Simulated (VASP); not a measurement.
# Sn4Pd (Ccce) in VASP: single point with r2SCAN+D3(BJ)

Aim: the single point of Sn4Pd with r2SCAN+D3(BJ).

Program: VASP 6.6.1. These are calculated values, not measurements. Logs are shortened: lines on timing, memory, paths and dates and some standing lists are left out, and cuts for length are marked.

### Step 1. The cell of the first run

The structure is orthorhombic, space group Ccce (No. 68). The conventional cell has a = 6.526 Å, b = 11.596 Å, c = 6.473 Å, α = 90.00°, β = 90.00°, γ = 90.00°. Within 3.8 Å of Sn (site symmetry 1) lie 2 Pd at 2.82 to 2.84 Å and 10 Sn at 3.05 to 3.76 Å. Pd (site symmetry 222) has 8 Sn at 2.82 to 2.84 Å within 3.7 Å.

### Step 2. Single point, r2SCAN+D3(BJ)

The input, POSCAR:

```
Sn4Pd
1.0
    3.2632344658     -5.7979060043      0.0000000000
    3.2632344658      5.7979060043      0.0000000000
    0.0000000000      0.0000000000      6.4726701672
Sn Pd
8 2
Direct
    0.9579200000      0.7045400000      0.8301000000
    0.0420800000      0.2954600000      0.8301000000
    0.7045400000      0.9579200000      0.1699000000
    0.2954600000      0.0420800000      0.1699000000
    0.5420800000      0.7954600000      0.6699000000
    0.4579200000      0.2045400000      0.6699000000
    0.7954600000      0.5420800000      0.3301000000
    0.2045400000      0.4579200000      0.3301000000
    0.5000000000      0.5000000000      0.0000000000
    0.0000000000      0.0000000000      0.5000000000
```

The input, INCAR.step1:

```
  ALGO = Normal
  EDIFF = 1E-4
  ENCUT = 520
  GGA = PE
  ISMEAR = -1
  LASPH = True
  LCHARG = False
  LREAL = False
  LWAVE = True
  NBANDS = 77
  NELM = 100
  PREC = Accurate
  SIGMA = 0.02
```

The input, INCAR.step2:

```
  ALGO = Normal
  EDIFF = 1E-6
  ENCUT = 520
  ISIF = 2
  ISMEAR = -1
  ISTART = 1
  IVDW = 12
  LASPH = True
  LCHARG = False
  LMIXTAU = True
  LREAL = False
  LWAVE = False
  METAGGA = R2SCAN
  NBANDS = 77
  NELM = 100
  PREC = Accurate
  SIGMA = 0.02
  VDW_A1 = 0.49484001
  VDW_A2 = 5.73083694
  VDW_S6 = 1.0
  VDW_S8 = 0.78981345
```

The input, KPOINTS:

```
k-points
0
Gamma
  5 5 4
```

Potentials or basis: VASP PAW PBE potentials, release 64 (Sn_d, Pd).

Run with:

```bash
cat potpaw_PBE.64/Sn_d/POTCAR potpaw_PBE.64/Pd/POTCAR > POTCAR
cp INCAR.step1 INCAR
mpirun -np 1 vasp_std > vasp.out
cp INCAR.step2 INCAR
mpirun -np 1 vasp_std > vasp.out
```

OUTCAR:

```text
EDIFF = 1E-6
   ENCUT = 520
   ISIF = 2
   ISMEAR = -1
   ISTART = 1
   IVDW = 12
   LASPH = True
   LREAL = False
   METAGGA = R2SCAN
   NELM = 100
   PREC = Accurate
 IVDW          = 12

 ion  position               nearest neighbor table
   1  0.958  0.705  0.830-  10 2.82   9 2.84   2 3.05   4 3.11   5 3.29   7 3.41   7 3.41   6 3.42
                             6 3.42   3 3.67   2 3.67   5 3.76
   2  0.042  0.295  0.830-  10 2.82   9 2.84   1 3.05   3 3.11   6 3.29   8 3.41   8 3.41   5 3.42
                             5 3.42   4 3.67   1 3.67   6 3.76
   3  0.705  0.958  0.170-  10 2.82   9 2.84   4 3.05   2 3.11   7 3.29   5 3.41   5 3.41   8 3.42
                             8 3.42   1 3.67   4 3.67   7 3.76
   4  0.295  0.042  0.170-  10 2.82   9 2.84   3 3.05   1 3.11   8 3.29   6 3.41   6 3.41   7 3.42
                             7 3.42   2 3.67   3 3.67   8 3.76
   5  0.542  0.795  0.670-   9 2.82  10 2.84   6 3.05   8 3.11   1 3.29   3 3.41   3 3.41   2 3.42
                             2 3.42   7 3.67   6 3.67   1 3.76
   6  0.458  0.205  0.670-   9 2.82  10 2.84   5 3.05   7 3.11   2 3.29   4 3.41   4 3.41   1 3.42
                             1 3.42   8 3.67   5 3.67   2 3.76
   7  0.795  0.542  0.330-   9 2.82  10 2.84   8 3.05   6 3.11   3 3.29   1 3.41   1 3.41   4 3.42
                             4 3.42   5 3.67   8 3.67   3 3.76
   8  0.205  0.458  0.330-   9 2.82  10 2.84   7 3.05   5 3.11   4 3.29   2 3.41   2 3.41   3 3.42
                             3 3.42   6 3.67   7 3.67   4 3.76
   9  0.500  0.500  0.000-   5 2.82   6 2.82   7 2.82   8 2.82   1 2.84   2 2.84   3 2.84   4 2.84

  10  0.000  0.000  0.500-   1 2.82   2 2.82   3 2.82   4 2.82   5 2.84   6 2.84   7 2.84   8 2.84

  LATTYP: Found a base centered orthorhombic cell.
 ALAT       =     6.5264689316
 B/A-ratio  =     1.7767359548
 C/A-ratio  =     0.9917568344

  Lattice vectors:

 A1 = (   3.2632344658,  -5.7979060043,   0.0000000000)
 A2 = (   3.2632344658,   5.7979060043,   0.0000000000)
 A3 = (   0.0000000000,   0.0000000000,   6.4726701672)

Analysis of symmetry for initial positions (statically):
=====================================================================
 Subroutine PRICEL returns:
 Original cell was already a primitive cell.

 Routine SETGRP: Setting up the symmetry group for a
 base centered orthorhombic supercell.

 Subroutine GETGRP returns: Found  8 space group operations
 (whereof  4 operations were pure point group operations)
 out of a pool of  8 trial point group operations.

The static configuration has the point symmetry D_2 .
 The point group associated with its full space group is D_2h.

Analysis of symmetry for dynamics (positions and initial velocities):
=====================================================================
[... 141 lines left out ...]
   EFERMI =   0.00;   METHOD = LEGACY
   ISMEAR =    -1;   SIGMA  =   0.02  broadening in eV -4-tet -1-fermi 0-gaus
   EFERMI_NEDOS =   21; number of points for ismear=-14 and -15
   IALGO  =     38    algorithm
   IMIX   =      4    mixing-type and parameters
     AMIX     =   0.40;   BMIX     =  1.00
     AMIX_MAG =   1.60;   BMIX_MAG =  1.00
  volume/ion in A,a.u.               =      24.49       165.28
  Fermi-wavevector in a.u.,A,eV,Ry     =   1.332259  2.517604 24.149154  1.774913
  Thomas-Fermi vector in A             =   2.461207
   LORBIT       =      0    0 simple, 1 ext, 2 COOP (PROOUT), +10 PAW based schemes
   METAGGA = R2SCAN    functional components
   LHFCALC =     F    Hartree Fock is set to
   AEXX    =    0.0000 exact exchange contribution
   IVDW    =    12    specifies the selected vdW correction
   LEPSILON=     F    determine dielectric tensor
   LRPA    =     F    only Hartree local field effects (RPA)
 non-spin polarized calculation
  energy-cutoff  :      520.00
  volume of cell :      244.92
 maximum number of plane-waves:      6624
 NGX is ok and might be reduce to    50
   NGX = 25   NGY = 25   NGZ = 25

 number of electron     131.9999979 magnetization

 Free energy of the ion-electron system (eV)
  ---------------------------------------------------
  ext. energy  EPLUGINS =         0.00000000
  ---------------------------------------------------
  free energy    TOTEN  =      -245.32882249 eV

  energy without entropy =     -245.32399420  energy(sigma->0) =     -245.32640834

 E-fermi :   8.2557     XC(G=0): -11.5616

 val. band max:        8.2446498486   @ k =  -0.4000   0.4000   0.5000
 cond. band min:       8.2653033777   @ k =   0.2000   0.0000   0.0000
 fundamental gap:      0.0206535292
 Fermi energy:         8.2557191850

 k-point     1 :       0.0000    0.0000    0.0000
  band No.  band energies     occupation
      1     -13.9565      2.00000
      2     -13.9508      2.00000
      3     -13.9328      2.00000
      4     -13.9058      2.00000
      5     -13.8928      2.00000
      6     -13.8906      2.00000
[... 1909 lines left out ...]
     76      12.2039      0.00000
     77      12.6109      0.00000

 [... further k-points ...]

------------------------ aborting loop because EDIFF is reached ----------------------------------------

 Edisp (eV)   -1.99699

 E8    (eV) :    -0.7564

  FORCE on cell =-STRESS in cart. coord.  units (eV):
  Direction    XX          YY          ZZ          XY          YZ          ZX
  --------------------------------------------------------------------------------------
  -------------------------------------------------------------------------------------
  Total      -4.79701    -3.00645    -3.88736     0.00000     0.00000     0.00000
  in kB     -31.37969   -19.66672   -25.42917     0.00000     0.00000     0.00000
  external pressure =      -25.49 kB  Pullay stress =        0.00 kB

 VOLUME and BASIS-vectors are now :
 -----------------------------------------------------------------------------
  energy-cutoff  :      520.00
  volume of cell :      244.92
      direct lattice vectors                 reciprocal lattice vectors
     3.263234466 -5.797906004  0.000000000     0.153222211 -0.086238031  0.000000000
     3.263234466  5.797906004  0.000000000     0.153222211  0.086238031  0.000000000
     0.000000000  0.000000000  6.472670167     0.000000000  0.000000000  0.154495745

 POSITION                                       TOTAL-FORCE (eV/Angst)
 -----------------------------------------------------------------------------------
      5.42500     -1.46907      5.37296        -0.087967      0.104378      0.004033
      1.10147      1.46907      5.37296         0.087967     -0.104378      0.004033
      5.42500      1.46907      1.09971        -0.087967     -0.104378     -0.004033
      1.10147     -1.46907      1.09971         0.087967      0.104378     -0.004033
      4.36471      1.46907      4.33604         0.087967     -0.104378     -0.004033
      2.16176     -1.46907      4.33604        -0.087967      0.104378     -0.004033
      4.36471     -1.46907      2.13663         0.087967      0.104378      0.004033
      2.16176      1.46907      2.13663        -0.087967     -0.104378      0.004033
      3.26323      0.00000      0.00000        -0.000000      0.000000      0.000000
      0.00000      0.00000      3.23634        -0.000000      0.000000      0.000000
 -----------------------------------------------------------------------------------
    total drift:                               -0.000000     -0.000000      0.000000

  FREE ENERGIE OF THE ION-ELECTRON SYSTEM (eV)
  ---------------------------------------------------
  free  energy   TOTEN  =      -247.3258124799 eV

  energy  without entropy=     -247.3209841910  energy(sigma->0) =     -247.32339834
```

OUTCAR.step1:

```text
EDIFF = 1E-4
   ENCUT = 520
   GGA = PE
   ISMEAR = -1
   LASPH = True
   LREAL = False
[... 2184 lines left out ...]
      2.16176      1.46907      2.13663        -0.015171     -0.070197      0.001064
      3.26323      0.00000      0.00000         0.000000      0.000000     -0.000000
      0.00000      0.00000      3.23634         0.000000      0.000000     -0.000000
 -----------------------------------------------------------------------------------
    total drift:                               -0.000000     -0.000000      0.000000

  FREE ENERGIE OF THE ION-ELECTRON SYSTEM (eV)
  ---------------------------------------------------
  free  energy   TOTEN  =       -43.4739728071 eV

  energy  without entropy=      -43.4686666613  energy(sigma->0) =      -43.47131973
```

OSZICAR.step1:

```text
N       E                     dE             d eps       ncg     rms          rms(c)
DAV:   1     0.174930855401E+04    0.17493E+04   -0.61095E+04  4450   0.271E+03
DAV:   2     0.286521559703E+03   -0.14628E+04   -0.14347E+04  4158   0.794E+02
DAV:   3    -0.158468341432E+02   -0.30237E+03   -0.29189E+03  4268   0.262E+02
DAV:   4    -0.430226885227E+02   -0.27176E+02   -0.26182E+02  4804   0.776E+01
DAV:   5    -0.440073664527E+02   -0.98468E+00   -0.97715E+00  4572   0.149E+01    0.859E+00
DAV:   6    -0.436353877496E+02    0.37198E+00   -0.18350E+00  4856   0.682E+00    0.406E+00
DAV:   7    -0.435259569884E+02    0.10943E+00   -0.56521E-01  4575   0.457E+00    0.270E+00
DAV:   8    -0.434749983755E+02    0.50959E-01   -0.23715E-01  4424   0.240E+00    0.431E-01
DAV:   9    -0.434745169177E+02    0.48146E-03   -0.31735E-02  5343   0.104E+00    0.297E-01
DAV:  10    -0.434739985398E+02    0.51838E-03   -0.60875E-03  4490   0.376E-01    0.570E-02
DAV:  11    -0.434739728071E+02    0.25733E-04   -0.50020E-04  3455   0.109E-01
   1 F= -.43473973E+02 E0= -.43471320E+02  d E =-.530615E-02
```

Run time: 37 min. Hardware: 1 thread of Oxide Virtual Turin-like, shared host; peak memory 0.59 GiB.

Results:

```yaml
Free_energy: -247.3258 eV
Pressure: -2.5 GPa
Largest_force: 0.137 eV/Å
Band_gap_on_the_k_mesh: zero (bands 66 and 67 overlap by 0.65 eV)
Dispersion_energy_per_atom: -0.200 eV
```

Forces in eV/Å, atoms in the order of the input:
```
Sn  -0.088  0.104  0.004
Sn   0.088 -0.104  0.004
Sn  -0.088 -0.104 -0.004
Sn   0.088  0.104 -0.004
Sn   0.088 -0.104 -0.004
Sn  -0.088  0.104 -0.004
Sn   0.088  0.104  0.004
Sn  -0.088 -0.104  0.004
Pd   0.000  0.000  0.000
Pd   0.000  0.000  0.000
```

Caveat: the PAW data sets were made with another functional, which shifts forces and pressure a little; spin-orbit coupling is left out, which moves the levels of the heavy elements.
